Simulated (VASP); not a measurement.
**MgZn2: equation of state with PBE**

Crystal: MgZn2.

```xyz
6
Lattice="2.9868 0.0000 0.0000 -1.4934 2.5866 0.0000 0.0000 0.0000 13.5265" Properties=species:S:1:pos:R:3 pbc="T T T"
Zn    1.4934    0.8622    7.8049
Zn    1.4934    0.8622   12.4848
Zn    0.0000    1.7244    1.0417
Zn    0.0000    1.7244    5.7216
Mg    0.0000    1.7244   10.1448
Mg    1.4934    0.8622    3.3816
```

The cell comes from a database or a generator and needn't be the stable form of this composition.

* Program: VASP 6.6.1
* Task: equation of state
* Functional: PBE
* Potentials or basis: VASP PAW PBE potentials, release 64 (Zn, Mg)
* Cutoff: 520 eV
* k mesh: 10 × 10 × 2
* Occupations: fermi-dirac, width 0.05 eV
* Spin: no spin polarisation
* Further INCAR settings: ALGO = Normal; EDIFF = 1e-07; NBANDS = 35

```yaml
Equilibrium_volume: 17.49 Å³/atom
Bulk_modulus_at_fixed_shape_and_positions: 50 GPa
Pressure_derivative_of_the_bulk_modulus: 5.0
```

Energy against volume, from the lowest point:
| volume (Å³/atom) | energy (meV/atom) |
| --- | --- |
| 16.372 | 12.61 |
| 16.720 | 5.69 |
| 17.068 | 1.59 |
| 17.417 | 0.00 |
| 17.765 | 0.61 |
| 18.113 | 3.18 |
| 18.462 | 7.52 |

All runs of the series together: 21 min on 1 thread of Intel(R) Xeon(R) Platinum 8175M CPU @ 2.50GHz (Skylake/Cascade Lake) (shared host).

Caveat: the cell was scaled at fixed shape and fractional positions, which overstates the stiffness of a crystal with free parameters, most of all of layers and chains.
